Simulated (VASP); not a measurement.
# YSi2 (P6/mmm) in VASP: a series of runs

The runs below take YSi2 through single point, with PBEsol.

Everything below comes from runs of VASP 6.6.1. Logs are shortened: lines on timing, memory, paths and dates and some standing lists are left out, and cuts for length are marked.

### Step 1. The cell of the first run

It takes space group P6/mmm (No. 191, hexagonal). The conventional cell has a = 3.795 Å, b = 3.795 Å, c = 4.113 Å, α = 90.00°, β = 90.00°, γ = 120.00°. Within 4.2 Å of Y (site symmetry 6/mmm) lie 12 Si at 3.01 Å and 8 Y at 3.80 to 4.11 Å. Within 3.1 Å of Si (site symmetry -6m2) lie 3 Si at 2.19 Å and 6 Y at 3.01 Å.

### Step 2. Single point, PBEsol (17.11 Å³/atom)

Input file INCAR:

```
SYSTEM = YSi2
  ALGO = Normal
  EDIFF = 1E-7
  ENCUT = 520
  GGA = PS
  ISIF = 2
  ISMEAR = 1
  LASPH = .True.
  LCHARG = .False.
  LREAL = .False.
  LWAVE = .False.
  NBANDS = 16
  NELM = 100
  PREC = Accurate
  SIGMA = 0.35
```

Input file KPOINTS:

```
k-points
0
Gamma
  12 12 12
  0 0 0
```

Input file POSCAR:

```
YSi2
1.0
    3.7954931276      0.0000000000      0.0000000000
   -1.8977465638      3.2869934684      0.0000000000
    0.0000000000      0.0000000000      4.1131759023
Y Si
1 2
Direct
    0.0000000000      0.0000000000      0.0000000000
    0.3333333333      0.6666666667      0.5000000000
    0.6666666667      0.3333333333      0.5000000000
```

Potentials or basis: VASP PAW PBE potentials, release 64 (Y_sv, Si).

On the command line:

```sh
$ cat potpaw_PBE.64/Y_sv/POTCAR potpaw_PBE.64/Si/POTCAR > POTCAR
$ mpirun -np 1 vasp_std > vasp.out
```

OUTCAR:

```text
SYSTEM = YSi2
   EDIFF = 1E-7
   ENCUT = 520
   GGA = PS
   ISIF = 2
   ISMEAR = 1
   LASPH = .True.
   LREAL = .False.
   NELM = 100
   PREC = Accurate

 ion  position               nearest neighbor table
   1  0.000  0.000  0.000-   2 3.01   3 3.01   2 3.01   3 3.01   3 3.01   3 3.01   2 3.01   2 3.01
                             3 3.01   3 3.01   2 3.01   2 3.01
   2  0.333  0.667  0.500-   3 2.19   3 2.19   3 2.19   1 3.01   1 3.01   1 3.01   1 3.01   1 3.01
                             1 3.01
   3  0.667  0.333  0.500-   2 2.19   2 2.19   2 2.19   1 3.01   1 3.01   1 3.01   1 3.01   1 3.01
                             1 3.01

  LATTYP: Found a hexagonal cell.
 ALAT       =     3.7954931276
 C/A-ratio  =     1.0837000000

  Lattice vectors:

 A1 = (   3.7954931276,   0.0000000000,   0.0000000000)
 A2 = (  -1.8977465638,   3.2869934684,   0.0000000000)
 A3 = (   0.0000000000,   0.0000000000,   4.1131759023)

Analysis of symmetry for initial positions (statically):
=====================================================================
 Subroutine PRICEL returns:
 Original cell was already a primitive cell.

 Routine SETGRP: Setting up the symmetry group for a
 hexagonal supercell.

 Subroutine GETGRP returns: Found 24 space group operations
 (whereof 24 operations were pure point group operations)
 out of a pool of 24 trial point group operations.

The static configuration has the point symmetry D_6h.

Analysis of symmetry for dynamics (positions and initial velocities):
=====================================================================
 Subroutine PRICEL returns:
 Original cell was already a primitive cell.

 Routine SETGRP: Setting up the symmetry group for a
 hexagonal supercell.

 Subroutine GETGRP returns: Found 24 space group operations
 (whereof 24 operations were pure point group operations)
 out of a pool of 24 trial point group operations.

The dynamic configuration has the point symmetry D_6h.

 Subroutine INISYM returns: Found 24 space group operations
 (whereof 24 operations are pure point group operations),
 and found     1 'primitive' translations

----------------------------------------------------------------------------------------

                                     Primitive cell

  volume of cell :      51.3150

  direct lattice vectors                    reciprocal lattice vectors
     3.795493128  0.000000000  0.000000000     0.263470376  0.152114692  0.000000000
    -1.897746564  3.286993468  0.000000000     0.000000000  0.304229385  0.000000000
     0.000000000  0.000000000  4.113175902     0.000000000  0.000000000  0.243121137

  length of vectors
     3.795493128  3.795493128  4.113175902     0.304229385  0.304229385  0.243121137

  position of ions in fractional coordinates (direct lattice)
     0.000000000  0.000000000  0.000000000
     0.333333333  0.666666667  0.500000000
     0.666666667  0.333333333  0.500000000

  ion indices of the primitive-cell ions
   primitive index   ion index
                 1           1
                 2           2
                 3           3

----------------------------------------------------------------------------------------

 KPOINTS: k-points

Automatic generation of k-mesh.
 Grid dimensions read from file:
 generate k-points for:   12   12   12

 Generating k-lattice:

  Cartesian coordinates                     Fractional coordinates (reciprocal lattice)
     0.021955865  0.012676224  0.000000000     0.083333333 -0.000000000  0.000000000
     0.000000000  0.025352449  0.000000000     0.000000000  0.083333333  0.000000000
     0.000000000  0.000000000  0.020260095     0.000000000  0.000000000  0.083333333

  Length of vectors
     0.025352449  0.025352449  0.020260095

  Shift w.r.t. Gamma in fractional coordinates (k-lattice)
     0.000000000  0.000000000  0.000000000

 Subroutine IBZKPT returns following result:
 ===========================================

 Found    133 irreducible k-points:

 Following reciprocal coordinates:
            Coordinates               Weight
  0.000000  0.000000  0.000000      1.000000
  0.083333  0.000000  0.000000      6.000000
  0.166667  0.000000  0.000000      6.000000
  0.250000  0.000000  0.000000      6.000000
  0.333333  0.000000  0.000000      6.000000
  0.416667  0.000000  0.000000      6.000000
[... 16 lines left out ...]
  0.250000  0.000000  0.083333     12.000000
  0.333333  0.000000  0.083333     12.000000
 [... further k-points ...]
   k-points           NKPTS =    133   k-points in BZ     NKDIM =    133   number of bands    NBANDS=     16
   number of dos      NEDOS =    301   number of ions     NIONS =      3
   total plane-waves  NPLWV =  25088
   dimension x,y,z NGX =    28 NGY =   28 NGZ =   32
   dimension x,y,z NGXF=    56 NGYF=   56 NGZF=   64
   ions per type =               1   2
   NGX,Y,Z   is equivalent  to a cutoff of  12.26, 12.26, 12.93 a.u.
   NGXF,Y,Z  is equivalent  to a cutoff of  24.53, 24.53, 25.87 a.u.
 SYSTEM =  YSi2
   PREC   = accura    normal or accurate (medium, high low for compatibility)
   ISTART =      0    job   : 0-new  1-cont  2-samecut
   ICHARG =      2    charge: 1-file 2-atom 10-const
   ISPIN  =      1    spin polarized calculation?
   LNONCOLLINEAR =      F non collinear calculations
   LSORBIT =      F    spin-orbit coupling
   LASPH  =      T    aspherical Exc in radial PAW
   ENCUT  =  520.0 eV  38.22 Ry    6.18 a.u.   7.06  7.06  7.65*2*pi/ulx,y,z
   NELM   =    100;   NELMIN=  2; NELMDL= -5     # of ELM steps
   EDIFF  = 0.1E-06   stopping-criterion for ELM
   LREAL  =      F    real-space projection
   EDIFFG = 0.1E-05   stopping-criterion for IOM
   NSW    =      0    number of steps for IOM
   IBRION =     -1    ionic relax: 0-MD 1-quasi-New 2-CG
   NFREE  =      0    steps in history (QN), initial steepest desc. (CG)
   ISIF   =      2    stress and relaxation
   ISYM   =      2    0-nonsym 1-usesym 2-fastsym
   POTIM  = 0.5000    time-step for ionic-motion
   TEBEG  =    0.0;   TEEND  =   0.0 temperature during run
   PSTRESS=    0.0 pullay stress
   NELECT =      19.0000    total number of electrons
   NUPDOWN=      -1.0000    fix difference up-down
   EMIN   =  10.00;   EMAX   =-10.00  energy-range for DOS
   EFERMI =   0.00;   METHOD = LEGACY
   ISMEAR =     1;   SIGMA  =   0.35  broadening in eV -4-tet -1-fermi 0-gaus
   EFERMI_NEDOS =   21; number of points for ismear=-14 and -15
   IALGO  =     38    algorithm
   IMIX   =      4    mixing-type and parameters
     AMIX     =   0.40;   BMIX     =  1.00
     AMIX_MAG =   1.60;   BMIX_MAG =  1.00
  volume/ion in A,a.u.               =      17.11       115.43
  Fermi-wavevector in a.u.,A,eV,Ry     =   1.175559  2.221485 18.802435  1.381940
  Thomas-Fermi vector in A             =   2.311938
   LORBIT       =      0    0 simple, 1 ext, 2 COOP (PROOUT), +10 PAW based schemes
   GGA     = PS    functional components
   LHFCALC =     F    Hartree Fock is set to
   AEXX    =    0.0000 exact exchange contribution
   IVDW    =     0    specifies the selected vdW correction
   LEPSILON=     F    determine dielectric tensor
   LRPA    =     F    only Hartree local field effects (RPA)
 non-spin polarized calculation
 Methfessel and Paxton  Order N= 1 SIGMA  =   0.35
  energy-cutoff  :      520.00
  volume of cell :       51.32
 maximum number of plane-waves:      1407
   NGX = 15   NGY = 15   NGZ = 15

 number of electron      18.9999998 magnetization

 Free energy of the ion-electron system (eV)
  ---------------------------------------------------
  ext. energy  EPLUGINS =         0.00000000
  ---------------------------------------------------
  free energy    TOTEN  =       -19.78013795 eV

  energy without entropy =      -19.77356545  energy(sigma->0) =      -19.77794712

 E-fermi :   8.1124     XC(G=0): -11.0995

 val. band max:        8.1012898620   @ k =   0.2500   0.0833   0.5000
 cond. band min:       8.1168678119   @ k =   0.1667   0.0833   0.4167
 fundamental gap:      0.0155779499
 Fermi energy:         8.1124065520

 k-point     1 :       0.0000    0.0000    0.0000
  band No.  band energies     occupation
      1     -34.2785      2.00000
      2     -14.4378      2.00000
      3     -14.2483      2.00000
      4     -14.2483      2.00000
      5      -5.0182      2.00000
      6       4.7002      2.00000
[... 8 lines left out ...]
     15      11.5193     -0.00000
     16      11.5193     -0.00000

 k-point     2 :       0.0833    0.0000    0.0000
  band No.  band energies     occupation
      1     -34.2768      2.00000
      2     -14.4338      2.00000
      3     -14.2724      2.00000
      4     -14.2534      2.00000
      5      -4.9158      2.00000
      6       4.1424      2.00000
[... 8 lines left out ...]
     15      11.5074     -0.00000
     16      11.7401     -0.00000

 k-point     3 :       0.1667    0.0000    0.0000
  band No.  band energies     occupation
      1     -34.2723      2.00000
      2     -14.4227      2.00000
      3     -14.3374      2.00000
      4     -14.2673      2.00000
      5      -4.6146      2.00000
      6       3.0121      2.00000
[... 8 lines left out ...]
     15      11.3816     -0.00000
     16      12.3653     -0.00000

 k-point     4 :       0.2500    0.0000    0.0000
  band No.  band energies     occupation
      1     -34.2660      2.00000
      2     -14.4239      2.00000
      3     -14.4076      2.00000
      4     -14.2862      2.00000
      5      -4.1306      2.00000
      6       1.7761      2.00000
[... 8 lines left out ...]
     15      12.3831     -0.00000
     16      13.3034     -0.00000
[... 324 lines left out ...]
 k-point    22 :       0.1667    0.0000    0.0833
  band No.  band energies     occupation
      1     -34.2719      2.00000
      2     -14.4355      2.00000
      3     -14.3357      2.00000
      4     -14.2664      2.00000
      5      -4.5645      2.00000
      6       3.0296      2.00000
[... 8 lines left out ...]
     15      11.3171     -0.00000
     16      12.1012     -0.00000

 k-point    23 :       0.2500    0.0000    0.0833
  band No.  band energies     occupation
      1     -34.2657      2.00000
      2     -14.4270      2.00000
      3     -14.4140      2.00000
      4     -14.2852      2.00000
      5      -4.0910      2.00000
      6       1.7868      2.00000
[... 8 lines left out ...]
     15      12.3513     -0.00000
     16      13.0699     -0.00000

 k-point    24 :       0.3333    0.0000    0.0833
  band No.  band energies     occupation
      1     -34.2594      2.00000
      2     -14.5060      2.00000
      3     -14.4024      2.00000
      4     -14.3040      2.00000
      5      -3.4620      2.00000
      6       0.5844      2.00000
[... 8 lines left out ...]
     15      13.5148     -0.00000
     16      14.2813     -0.00000

 [... further k-points ...]
[... 5 lines left out ...]
  --------------------------------------------------------------------------------------
  -------------------------------------------------------------------------------------
  Total        6.3385267      6.3385267     -0.0878347      0.0000000      0.0000000      0.0000000
  in kB      197.9040009    197.9040009     -2.7424101      0.0000000      0.0000000      0.0000000
  external PRESSURE =     131.0218639 kB  Pullay stress =       0.0000000 kB

 VOLUME and BASIS-vectors are now :
 -----------------------------------------------------------------------------
  energy-cutoff  :      520.00
  volume of cell :       51.32
      direct lattice vectors                 reciprocal lattice vectors
     3.795493128  0.000000000  0.000000000     0.263470376  0.152114692  0.000000000
    -1.897746564  3.286993468  0.000000000     0.000000000  0.304229385  0.000000000
     0.000000000  0.000000000  4.113175902     0.000000000  0.000000000  0.243121137

 POSITION                                       TOTAL-FORCE (eV/Angst)
 -----------------------------------------------------------------------------------
      0.00000      0.00000      0.00000        -0.000000      0.000000      0.000000
     -0.00000      2.19133      2.05659         0.000000     -0.000000      0.000000
      1.89775      1.09566      2.05659        -0.000000      0.000000     -0.000000
 -----------------------------------------------------------------------------------
    total drift:                               -0.000000      0.000000      0.000000

  FREE ENERGIE OF THE ION-ELECTRON SYSTEM (eV)
  ---------------------------------------------------
  free  energy   TOTEN  =       -19.7801379490 eV

  energy  without entropy=      -19.7735654496  energy(sigma->0) =      -19.77794712
```

Wall time 3.4 min (1 thread of Intel Xeon 8259CL, shared host); peak memory 0.27 GiB.

Results:

- Free energy: -19.7801 eV
- Pressure: 13.1 GPa
- Band gap on the k mesh: zero (an odd number of electrons rules out a gap without spin polarisation)

Caveat: the stress differs along the axes, from -0 to 20 GPa; so wide a smearing shifts energies and pressures; the PAW data sets were made with another functional, which shifts forces and pressure a little.

(Part 1 of 2 ends here.)
